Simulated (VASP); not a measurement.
# LuNiC2 (Amm2) in VASP: relaxation of cell and atoms with PBEsol

Aim: the relaxation of cell and atoms of LuNiC2 with PBEsol.

Program: VASP 6.6.1. These are calculated values, not measurements. Logs are shortened: lines on timing, memory, paths and dates and some standing lists are left out, and cuts for length are marked.

**1. The cell of the first run**

Symmetry: Amm2, No. 38, orthorhombic system. Conventional cell: a = 3.448 Å, b = 4.457 Å, c = 5.914 Å, α = 90.00°, β = 90.00°, γ = 90.00°. Lu (site symmetry mm2) has 12 C at 2.56 to 3.59 Å and 6 Ni at 2.88 to 2.89 Å and 6 Lu at 3.45 to 3.70 Å within 3.8 Å. Within 2.5 Å of Ni (site symmetry mm2) lie 4 C at 1.91 to 1.96 Å. C (site symmetry m) has 1 C at 1.37 Å within 1.8 Å.

**2. Relaxation of cell and atoms, PBEsol**

Contents of INCAR:

```
SYSTEM = LuNiC2
ALGO     = Normal         ! electronic algorithm
EDIFF    = 1E-6           ! SCF threshold, eV
EDIFFG   = -0.002         ! ionic threshold
ENCUT    = 600            ! plane-wave cutoff, eV
GGA      = PS             ! functional
IBRION   = 2              ! ionic algorithm
ISIF     = 3              ! what is computed and relaxed
ISMEAR   = 0              ! smearing method
LASPH    = .TRUE.         ! aspherical terms in the spheres
LCHARG   = .FALSE.        ! write CHGCAR
LREAL    = .FALSE.        ! projectors in reciprocal space
LWAVE    = .FALSE.        ! write WAVECAR
NELM     = 100            ! most SCF steps
NSW      = 100            ! ionic steps
PREC     = Accurate       ! precision mode
SIGMA    = 0.1            ! smearing width, eV
```

Contents of KPOINTS:

```
k-points
0
G
  12 12 12
  0 0 0
```

Contents of POSCAR:

```
LuNiC2
1.0
    3.4477031900      0.0000000000      0.0000000000
    0.0000000000      2.2283648400      2.9569991500
    0.0000000000     -2.2283648400      2.9569991500
Lu Ni C
1 1 2
Direct
    0.0000000000      0.9982328700      0.9982328700
    0.5000000000      0.3889052300      0.3889052300
    0.5000000000      0.8530720600      0.5447908500
    0.5000000000      0.5447908500      0.8530720600
```

Potentials or basis: VASP PAW PBE potentials, release 64 (Lu, Ni, C).

On the command line:

```
cat potpaw_PBE.64/Lu/POTCAR potpaw_PBE.64/Ni/POTCAR potpaw_PBE.64/C/POTCAR > POTCAR
mpirun -np 1 vasp_std > vasp.out
```

OUTCAR:

```text
SYSTEM = LuNiC2
   EDIFF = 1E-6
   EDIFFG = -0.002
   ENCUT = 600
   GGA = PS
   IBRION = 2
   ISIF = 3
   ISMEAR = 0
   LASPH = .TRUE.
   LREAL = .FALSE.
   NELM = 100
   NSW = 100
   PREC = Accurate

 ion  position               nearest neighbor table
   1  0.000  0.998  0.998-   3 2.56   4 2.56   3 2.56   4 2.56   4 2.60   3 2.60   4 2.60   3 2.60
                             2 2.88   2 2.88   2 2.89   2 2.89   2 2.89   2 2.89
   2  0.500  0.389  0.389-   4 1.91   3 1.91   3 1.96   4 1.96   1 2.88   1 2.88   1 2.89   1 2.89
                             1 2.89   1 2.89
   3  0.500  0.853  0.545-   4 1.37   2 1.91   2 1.96   1 2.56   1 2.56   1 2.60   1 2.60
   4  0.500  0.545  0.853-   3 1.37   2 1.91   2 1.96   1 2.56   1 2.56   1 2.60   1 2.60

  LATTYP: Found a base centered orthorhombic cell.
 ALAT       =     4.4567296800
 B/A-ratio  =     1.3269816041
 C/A-ratio  =     0.7735948638

  Lattice vectors:

 A1 = (   0.0000000000,   2.2283648400,  -2.9569991500)
 A2 = (   0.0000000000,   2.2283648400,   2.9569991500)
 A3 = (   3.4477031900,   0.0000000000,   0.0000000000)

Analysis of symmetry for initial positions (statically):
=====================================================================
 Subroutine PRICEL returns:
 Original cell was already a primitive cell.

 Routine SETGRP: Setting up the symmetry group for a
 base centered orthorhombic supercell.

 Subroutine GETGRP returns: Found  4 space group operations
 (whereof  4 operations were pure point group operations)
 out of a pool of  8 trial point group operations.

The static configuration has the point symmetry C_2v.

Analysis of symmetry for dynamics (positions and initial velocities):
=====================================================================
 Subroutine PRICEL returns:
 Original cell was already a primitive cell.

 Routine SETGRP: Setting up the symmetry group for a
 base centered orthorhombic supercell.

 Subroutine GETGRP returns: Found  4 space group operations
 (whereof  4 operations were pure point group operations)
 out of a pool of  8 trial point group operations.

The dynamic configuration has the point symmetry C_2v.

 Subroutine INISYM returns: Found  4 space group operations
 (whereof  4 operations are pure point group operations),
 and found     1 'primitive' translations

----------------------------------------------------------------------------------------

                                     Primitive cell

[... 117 lines left out ...]
  Thomas-Fermi vector in A             =   2.703355
   LORBIT       =      0    0 simple, 1 ext, 2 COOP (PROOUT), +10 PAW based schemes
   GGA     = PS    functional components
   LHFCALC =     F    Hartree Fock is set to
   AEXX    =    0.0000 exact exchange contribution
   IVDW    =     0    specifies the selected vdW correction
   LEPSILON=     F    determine dielectric tensor
   LRPA    =     F    only Hartree local field effects (RPA)
 conjugate gradient relaxation of ions
 non-spin polarized calculation
 Gauss-broadening in eV      SIGMA  =   0.10
  energy-cutoff  :      600.00
  volume of cell :       45.44
 maximum number of plane-waves:      1539
 NGX is ok and might be reduce to    28
   NGX = 13   NGY = 15   NGZ = 15

--------------------------------------- Ionic step        1  -------------------------------------------

 number of electron      42.9999996 magnetization

 Free energy of the ion-electron system (eV)
  ---------------------------------------------------
  ext. energy  EPLUGINS =         0.00000000
  ---------------------------------------------------
  free energy    TOTEN  =       -31.86059333 eV

  energy without entropy =      -31.85563597  energy(sigma->0) =      -31.85811465

------------------------ aborting loop because EDIFF is reached ----------------------------------------

  FORCE on cell =-STRESS in cart. coord.  units (eV):
  Direction    XX          YY          ZZ          XY          YZ          ZX
  --------------------------------------------------------------------------------------
  -------------------------------------------------------------------------------------
  Total       -0.6659233     -0.2011159     -0.6386185      0.0000000      0.0000000      0.0000000
  in kB      -23.4821278     -7.0918509    -22.5192900      0.0000000      0.0000000      0.0000000
  external PRESSURE =     -17.6977563 kB  Pullay stress =       0.0000000 kB
[... 95 lines left out ...]
  FREE ENERGIE OF THE ION-ELECTRON SYSTEM (eV)
  ---------------------------------------------------
  free  energy   TOTEN  =       -31.8645391574 eV

  energy  without entropy=      -31.8596629665  energy(sigma->0) =      -31.86210106

[... ionic steps 4 to 43 ...]

--------------------------------------- Ionic step       44  -------------------------------------------

 number of electron      43.0000002 magnetization

------------------------ aborting loop because EDIFF is reached ----------------------------------------
[... 71 lines left out ...]
--------------------------------------- Ionic step       46  -------------------------------------------

 number of electron      43.0000002 magnetization

 Free energy of the ion-electron system (eV)
  ---------------------------------------------------
  ext. energy  EPLUGINS =         0.00000000
  ---------------------------------------------------
  free energy    TOTEN  =       -31.86568369 eV

  energy without entropy =      -31.86081429  energy(sigma->0) =      -31.86324899

 E-fermi :   6.6226     XC(G=0): -12.7587

 val. band max:        6.6162664024   @ k =   0.2500  -0.4167   0.2500
 cond. band min:       6.6319055365   @ k =   0.2500  -0.3333   0.3333
 fundamental gap:      0.0156391341
 Fermi energy:         6.6226434402

 k-point     1 :       0.0000    0.0000    0.0000
  band No.  band energies     occupation
      1     -49.4803      2.00000
      2     -20.1950      2.00000
      3     -20.1343      2.00000
      4     -20.1093      2.00000
      5      -9.6841      2.00000
      6      -2.1756      2.00000
[... 661 lines left out ...]
     24       8.6508      0.00000
     25      10.4502      0.00000

 [... further k-points ...]

------------------------ aborting loop because EDIFF is reached ----------------------------------------

  FORCE on cell =-STRESS in cart. coord.  units (eV):
  Direction    XX          YY          ZZ          XY          YZ          ZX
  --------------------------------------------------------------------------------------
  -------------------------------------------------------------------------------------
  Total       -0.0057569     -0.0007623     -0.0012871      0.0000000      0.0000000      0.0000000
  in kB       -0.2056913     -0.0272372     -0.0459866      0.0000000      0.0000000      0.0000000
  external PRESSURE =      -0.0929717 kB  Pullay stress =       0.0000000 kB
[... 19 lines left out ...]
  FREE ENERGIE OF THE ION-ELECTRON SYSTEM (eV)
  ---------------------------------------------------
  free  energy   TOTEN  =       -31.8656836866 eV

  energy  without entropy=      -31.8608142880  energy(sigma->0) =      -31.86324899

 reached required accuracy - stopping structural energy minimisation
```

Run time: 2.3 h. Hardware: 1 thread of Intel Xeon Platinum 8259CL at 2.50GHz (Skylake/Cascade Lake), shared host; peak memory 0.59 GiB.

What came out:

| Property | Result |
| --- | --- |
| Free energy | -31.8657 eV |
| Relaxed volume | 11.21 Å³/atom |
| Relaxed cell | a = 3.418 Å, b = 3.692 Å, c = 3.692 Å, α = 74.29°, β = 90.00°, γ = 90.00° |
| Space group after relaxing (to 0.1 Å) | Amm2 (No. 38) |
| Energy gained by relaxing | 1.3 meV/atom |
| Ionic steps | 46 |
| Pressure after relaxing | 0.0 GPa |
| Band gap on the k mesh | zero (an odd number of electrons rules out a gap without spin polarisation) |

Step by step:
```tsv
step	energy change (eV)	largest force (eV/Å)	pressure (GPa)	volume (Å³)
1	0.0000	0.2050	-1.77	45.44
3	-0.0039	0.1657	-0.56	45.02
5	-0.0046	0.0153	0.37	44.86
7	-0.0046	0.0150	0.11	44.86
9	-0.0051	0.0266	0.02	44.85
11	-0.0051	0.0062	-0.05	44.85
13	-0.0051	0.0148	-0.15	44.88
15	-0.0051	0.0059	-0.11	44.86
17	-0.0051	0.0072	-0.08	44.86
19	-0.0051	0.0088	0.07	44.85
21	-0.0051	0.0073	-0.06	44.85
23	-0.0051	0.0068	-0.03	44.85
25	-0.0051	0.0049	-0.07	44.85
27	-0.0051	0.0042	0.18	44.84
29	-0.0051	0.0065	0.04	44.84
31	-0.0051	0.0035	-0.03	44.84
33	-0.0051	0.0033	0.11	44.83
35	-0.0051	0.0063	-0.06	44.84
37	-0.0051	0.0049	0.08	44.84
39	-0.0051	0.0093	-0.03	44.86
41	-0.0051	0.0039	-0.10	44.85
43	-0.0051	0.0031	-0.05	44.85
45	-0.0051	0.0035	-0.25	44.84
46	-0.0051	0.0019	-0.01	44.84
```

Final structure:
```xyz
4
Lattice="3.4177 0.0000 0.0000 0.0000 2.2293 2.9427 0.0000 -2.2293 2.9427" Properties=species:S:1:pos:R:3 pbc="T T T"
Lu    0.0000    0.0000    5.8779
Ni    1.7089    0.0000    2.2855
C     1.7089    0.6893    4.1138
C     1.7089   -0.6893    4.1138
```

Caveat: the PAW data sets were made with another functional, which shifts forces and pressure a little; spin-orbit coupling is left out, which moves the levels of the heavy elements.
